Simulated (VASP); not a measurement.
# YHg (P4mm) in VASP: a series of runs, part 2 of 3

VASP 6.6.1.

## (4) Single point, PBEsol (all Y atoms moved +0.175 Å, as atom 1 along Cartesian [0 0 1])

INCAR

```
PREC = Accurate
ENCUT = 520
EDIFF = 1E-6
ISMEAR = 0
SIGMA = 0.15
LREAL = False
LASPH = True
NELM = 80
ALGO = Fast
ISIF = 2
LWAVE = False
LCHARG = False
GGA = PS
NBANDS = 18
```

KPOINTS

```
Automatic mesh
0
Gamma
  14 14 14
```

POSCAR

```
YHg
1.0
    3.6820000000      0.0000000000      0.0000000000
    0.0000000000      3.6820000000      0.0000000000
    0.0000000000      0.0000000000      3.6820000000
Y Hg
1 1
Direct
    0.5000000000      0.5000000000      0.5475285171
    0.0000000000      0.0000000000      0.0000000000
```

Potentials or basis: VASP PAW PBE potentials, release 64 (Y_sv, Hg).

The run is started by

```console
$ cat potpaw_PBE.64/Y_sv/POTCAR potpaw_PBE.64/Hg/POTCAR > POTCAR
$ mpirun -np 1 vasp_std > vasp.out
```

OUTCAR:

```text
PREC = Accurate
   ENCUT = 520
   EDIFF = 1E-6
   ISMEAR = 0
   LREAL = False
   LASPH = True
   NELM = 80
   ISIF = 2
   GGA = PS

 ion  position               nearest neighbor table
   1  0.500  0.500  0.548-   2 3.09   2 3.09   2 3.09   2 3.09   2 3.29   2 3.29   2 3.29   2 3.29

   2  0.000  0.000  0.000-   1 3.09   1 3.09   1 3.09   1 3.09   1 3.29   1 3.29   1 3.29   1 3.29

  LATTYP: Found a simple cubic cell.
 ALAT       =     3.6820000000

  Lattice vectors:

 A1 = (   3.6820000000,   0.0000000000,   0.0000000000)
 A2 = (   0.0000000000,   3.6820000000,   0.0000000000)
 A3 = (   0.0000000000,   0.0000000000,   3.6820000000)

Analysis of symmetry for initial positions (statically):
=====================================================================
 Subroutine PRICEL returns:
 Original cell was already a primitive cell.

 Routine SETGRP: Setting up the symmetry group for a
 simple cubic supercell.

 Subroutine GETGRP returns: Found  8 space group operations
 (whereof  8 operations were pure point group operations)
 out of a pool of 48 trial point group operations.

The static configuration has the point symmetry C_4v.

Analysis of symmetry for dynamics (positions and initial velocities):
=====================================================================
 Subroutine PRICEL returns:
 Original cell was already a primitive cell.

 Routine SETGRP: Setting up the symmetry group for a
 simple cubic supercell.

 Subroutine GETGRP returns: Found  8 space group operations
 (whereof  8 operations were pure point group operations)
 out of a pool of 48 trial point group operations.

The dynamic configuration has the point symmetry C_4v.

 Subroutine INISYM returns: Found  8 space group operations
 (whereof  8 operations are pure point group operations),
 and found     1 'primitive' translations

----------------------------------------------------------------------------------------

                                     Primitive cell

  volume of cell :      49.9173

  direct lattice vectors                    reciprocal lattice vectors
     3.682000000  0.000000000  0.000000000     0.271591526  0.000000000  0.000000000
     0.000000000  3.682000000  0.000000000     0.000000000  0.271591526  0.000000000
     0.000000000  0.000000000  3.682000000     0.000000000  0.000000000  0.271591526

  length of vectors
     3.682000000  3.682000000  3.682000000     0.271591526  0.271591526  0.271591526

  position of ions in fractional coordinates (direct lattice)
     0.500000000  0.500000000  0.547528517
     0.000000000  0.000000000  0.000000000

  ion indices of the primitive-cell ions
   primitive index   ion index
                 1           1
                 2           2

----------------------------------------------------------------------------------------

 KPOINTS: Automatic mesh

Automatic generation of k-mesh.
 Grid dimensions read from file:
 generate k-points for:   14   14   14

 Generating k-lattice:

  Cartesian coordinates                     Fractional coordinates (reciprocal lattice)
     0.019399395  0.000000000  0.000000000     0.071428571  0.000000000  0.000000000
     0.000000000  0.019399395  0.000000000     0.000000000  0.071428571  0.000000000
     0.000000000  0.000000000  0.019399395     0.000000000  0.000000000  0.071428571

  Length of vectors
     0.019399395  0.019399395  0.019399395

  Shift w.r.t. Gamma in fractional coordinates (k-lattice)
     0.000000000  0.000000000  0.000000000

 Subroutine IBZKPT returns following result:
 ===========================================

 Found    288 irreducible k-points:

 Following reciprocal coordinates:
            Coordinates               Weight
  0.000000  0.000000  0.000000      1.000000
  0.071429  0.000000  0.000000      4.000000
  0.000000  0.000000  0.071429      2.000000
  0.142857  0.000000  0.000000      4.000000
  0.000000  0.000000  0.142857      2.000000
  0.214286  0.000000  0.000000      4.000000
[... 16 lines left out ...]
  0.071429  0.000000  0.214286      8.000000
  0.285714  0.071429  0.000000      8.000000
 [... further k-points ...]
   k-points           NKPTS =    288   k-points in BZ     NKDIM =    288   number of bands    NBANDS=     18
   number of dos      NEDOS =    301   number of ions     NIONS =      2
   total plane-waves  NPLWV =  21952
   dimension x,y,z NGX =    28 NGY =   28 NGZ =   28
   dimension x,y,z NGXF=    56 NGYF=   56 NGZF=   56
   ions per type =               1   1
   NGX,Y,Z   is equivalent  to a cutoff of  12.64, 12.64, 12.64 a.u.
   NGXF,Y,Z  is equivalent  to a cutoff of  25.28, 25.28, 25.28 a.u.
 SYSTEM =  unknown system
   PREC   = accura    normal or accurate (medium, high low for compatibility)
   ISTART =      0    job   : 0-new  1-cont  2-samecut
   ICHARG =      2    charge: 1-file 2-atom 10-const
   ISPIN  =      1    spin polarized calculation?
   LNONCOLLINEAR =      F non collinear calculations
   LSORBIT =      F    spin-orbit coupling
   LASPH  =      T    aspherical Exc in radial PAW
   ENCUT  =  520.0 eV  38.22 Ry    6.18 a.u.   6.85  6.85  6.85*2*pi/ulx,y,z
   NELM   =     80;   NELMIN=  2; NELMDL= -5     # of ELM steps
   EDIFF  = 0.1E-05   stopping-criterion for ELM
   LREAL  =      F    real-space projection
   EDIFFG = 0.1E-04   stopping-criterion for IOM
   NSW    =      0    number of steps for IOM
   IBRION =     -1    ionic relax: 0-MD 1-quasi-New 2-CG
   NFREE  =      0    steps in history (QN), initial steepest desc. (CG)
   ISIF   =      2    stress and relaxation
   ISYM   =      2    0-nonsym 1-usesym 2-fastsym
   POTIM  = 0.5000    time-step for ionic-motion
   TEBEG  =    0.0;   TEEND  =   0.0 temperature during run
   PSTRESS=    0.0 pullay stress
   NELECT =      23.0000    total number of electrons
   NUPDOWN=      -1.0000    fix difference up-down
   EMIN   =  10.00;   EMAX   =-10.00  energy-range for DOS
   EFERMI =   0.00;   METHOD = LEGACY
   ISMEAR =     0;   SIGMA  =   0.15  broadening in eV -4-tet -1-fermi 0-gaus
   EFERMI_NEDOS =   21; number of points for ismear=-14 and -15
   IALGO  =     68    algorithm
   IMIX   =      4    mixing-type and parameters
     AMIX     =   0.40;   BMIX     =  1.00
     AMIX_MAG =   1.60;   BMIX_MAG =  1.00
  volume/ion in A,a.u.               =      24.96       168.43
  Fermi-wavevector in a.u.,A,eV,Ry     =   1.264446  2.389457 21.753321  1.598824
  Thomas-Fermi vector in A             =   2.397751
   LORBIT       =      0    0 simple, 1 ext, 2 COOP (PROOUT), +10 PAW based schemes
   GGA     = PS    functional components
   LHFCALC =     F    Hartree Fock is set to
   AEXX    =    0.0000 exact exchange contribution
   IVDW    =     0    specifies the selected vdW correction
   LEPSILON=     F    determine dielectric tensor
   LRPA    =     F    only Hartree local field effects (RPA)
 non-spin polarized calculation
 RMM-DIIS sequential band-by-band and
 Gauss-broadening in eV      SIGMA  =   0.15
  energy-cutoff  :      520.00
  volume of cell :       49.92
 maximum number of plane-waves:      1376
 NGX is ok and might be reduce to    28
   NGX = 13   NGY = 13   NGZ = 13

 number of electron      23.0000003 magnetization

 Free energy of the ion-electron system (eV)
  ---------------------------------------------------
  ext. energy  EPLUGINS =         0.00000000
  ---------------------------------------------------
  free energy    TOTEN  =        -8.59016423 eV

  energy without entropy =       -8.56742841  energy(sigma->0) =       -8.57879632

 E-fermi :   3.8762     XC(G=0): -10.7468

 val. band max:        3.8740342848   @ k =   0.2143   0.2143   0.2857
 cond. band min:       3.8767050578   @ k =   0.0000   0.2143   0.2143
 fundamental gap:      0.0026707731
 Fermi energy:         3.8762270308

 k-point     1 :       0.0000    0.0000    0.0000
  band No.  band energies     occupation
      1     -39.1922      2.00000
      2     -19.0985      2.00000
      3     -19.0985      2.00000
      4     -19.0882      2.00000
      5      -4.1306      2.00000
      6      -3.9044      2.00000
[... 10 lines left out ...]
     17       8.3932      0.00000
     18       8.5219      0.00000

 k-point     2 :       0.0714    0.0000    0.0000
  band No.  band energies     occupation
      1     -39.1914      2.00000
      2     -19.1121      2.00000
      3     -19.0976      2.00000
      4     -19.0873      2.00000
      5      -4.0580      2.00000
      6      -3.8850      2.00000
[... 10 lines left out ...]
     17       8.9426      0.00000
     18       9.0191      0.00000
[... 442 lines left out ...]
 k-point    24 :       0.2857    0.0714    0.0000
  band No.  band energies     occupation
      1     -39.1812      2.00000
      2     -19.2614      2.00000
      3     -19.1003      2.00000
      4     -19.0756      2.00000
      5      -3.7799      2.00000
      6      -3.6466      2.00000
[... 10 lines left out ...]
     17      11.0709      0.00000
     18      11.6650      0.00000

 [... further k-points ...]
[... 5 lines left out ...]
  --------------------------------------------------------------------------------------
  -------------------------------------------------------------------------------------
  Total       -0.1097365     -0.1097365     -0.2002858      0.0000000     -0.0000000     -0.0000000
  in kB       -3.5221716     -3.5221716     -6.4284969      0.0000000     -0.0000000     -0.0000000
  external PRESSURE =      -4.4909467 kB  Pullay stress =       0.0000000 kB

 VOLUME and BASIS-vectors are now :
 -----------------------------------------------------------------------------
  energy-cutoff  :      520.00
  volume of cell :       49.92
      direct lattice vectors                 reciprocal lattice vectors
     3.682000000  0.000000000  0.000000000     0.271591526  0.000000000  0.000000000
     0.000000000  3.682000000  0.000000000     0.000000000  0.271591526  0.000000000
     0.000000000  0.000000000  3.682000000     0.000000000  0.000000000  0.271591526

 POSITION                                       TOTAL-FORCE (eV/Angst)
 -----------------------------------------------------------------------------------
      1.84100      1.84100      2.01600         0.000000     -0.000000     -0.374793
      0.00000      0.00000      0.00000        -0.000000      0.000000      0.374793
 -----------------------------------------------------------------------------------
    total drift:                                0.000000      0.000000      0.000185

  FREE ENERGIE OF THE ION-ELECTRON SYSTEM (eV)
  ---------------------------------------------------
  free  energy   TOTEN  =        -8.5901642316 eV

  energy  without entropy=       -8.5674284077  energy(sigma->0) =       -8.57879632
```

OSZICAR:

```text
N       E                     dE             d eps       ncg     rms          rms(c)
DAV:   1     0.135620742086E+03    0.13562E+03   -0.11847E+04 10472   0.122E+03
DAV:   2    -0.277907155166E+01   -0.13840E+03   -0.13413E+03 11122   0.306E+02
DAV:   3    -0.897614921329E+01   -0.61971E+01   -0.61371E+01 16504   0.536E+01
DAV:   4    -0.911916887186E+01   -0.14302E+00   -0.14270E+00 12394   0.584E+00
DAV:   5    -0.912148751608E+01   -0.23186E-02   -0.23179E-02 13100   0.597E-01    0.293E+01
RMM:   6    -0.867759859848E+01    0.44389E+00   -0.68671E-01 10852   0.621E+00    0.176E+01
RMM:   7    -0.859329693841E+01    0.84302E-01   -0.57336E-01 12738   0.442E+00    0.297E+00
RMM:   8    -0.859337275736E+01   -0.75819E-04   -0.72805E-02 13689   0.182E+00    0.881E-01
RMM:   9    -0.858996307203E+01    0.34097E-02   -0.16337E-02 12921   0.759E-01    0.194E-01
RMM:  10    -0.859009670771E+01   -0.13364E-03   -0.42911E-03 14744   0.412E-01    0.147E-01
RMM:  11    -0.859009390089E+01    0.28068E-05   -0.10494E-03 15438   0.191E-01    0.993E-02
RMM:  12    -0.859013996839E+01   -0.46068E-04   -0.47273E-04 14195   0.128E-01    0.111E-01
RMM:  13    -0.859014813137E+01   -0.81630E-05   -0.18864E-04 14656   0.569E-02    0.314E-02
RMM:  14    -0.859015580324E+01   -0.76719E-05   -0.67912E-05 14145   0.312E-02    0.334E-03
RMM:  15    -0.859016012539E+01   -0.43222E-05   -0.35245E-05 12262   0.174E-02    0.864E-03
RMM:  16    -0.859016227390E+01   -0.21485E-05   -0.18275E-05 10204   0.111E-02    0.298E-03
RMM:  17    -0.859016350699E+01   -0.12331E-05   -0.10495E-05  8871   0.754E-03    0.267E-03
RMM:  18    -0.859016423156E+01   -0.72456E-06   -0.66027E-06  6470   0.485E-03
   1 F= -.85901642E+01 E0= -.85787963E+01  d E =-.227358E-01
```

stdout:

```text
POSCAR found type information on POSCAR Y Hg
 POSCAR found :  2 types and       2 ions
 scaLAPACK will be used
 -----------------------------------------------------------------------------
|                                                                             |
|                                                                             |
|     You enforced a specific xc type in the INCAR file but a different       |
|     I HOPE YOU KNOW WHAT YOU ARE DOING!                                     |
|                                                                             |
 -----------------------------------------------------------------------------

 LDA part: xc-table for (Slater+PW92), standard interpolation
 POSCAR, INCAR and KPOINTS ok, starting setup
 FFT: planning ... GRIDC
 FFT: planning ... GRID_SOFT
 FFT: planning ... GRID
 WAVECAR not read
 entering main loop
WARNING in EDDRMM: call to ZHEGV failed, returncode =   8  4     17
WARNING in EDDRMM: call to ZHEGV failed, returncode =   8  4      7
WARNING in EDDRMM: call to ZHEGV failed, returncode =   6  3      5
WARNING in EDDRMM: call to ZHEGV failed, returncode =   6  3     16
WARNING in EDDRMM: call to ZHEGV failed, returncode =   6  3     10
WARNING in EDDRMM: call to ZHEGV failed, returncode =   6  3     15
WARNING in EDDRMM: call to ZHEGV failed, returncode =   6  3     11
WARNING in EDDRMM: call to ZHEGV failed, returncode =   6  3     14
WARNING in EDDRMM: call to ZHEGV failed, returncode =   6  3     14
WARNING in EDDRMM: call to ZHEGV failed, returncode =   6  3     10
```

Run time: 2 min. Hardware: 1 thread of Intel Xeon 6975P-C (Granite Rapids), shared host; peak memory 0.41 GiB.

What came out:

```
Free energy            : -8.5902 eV
Pressure               : -0.4 GPa
Largest force          : 0.375 eV/Å
Band gap on the k mesh : zero (an odd number of electrons rules out a gap without spin polarisation)
```

Forces in eV/Å, atoms in the order of the input:
```
Y    0.000  0.000 -0.375
Hg   0.000  0.000  0.375
```

Caveat: the cell differs from its parent crystal (all Y atoms moved +0.175 Å, as atom 1 along Cartesian [0 0 1]); the PAW data sets were made with another functional, which shifts forces and pressure a little; spin-orbit coupling is left out, which moves the levels of the heavy elements.

[end of part 2 of 3]
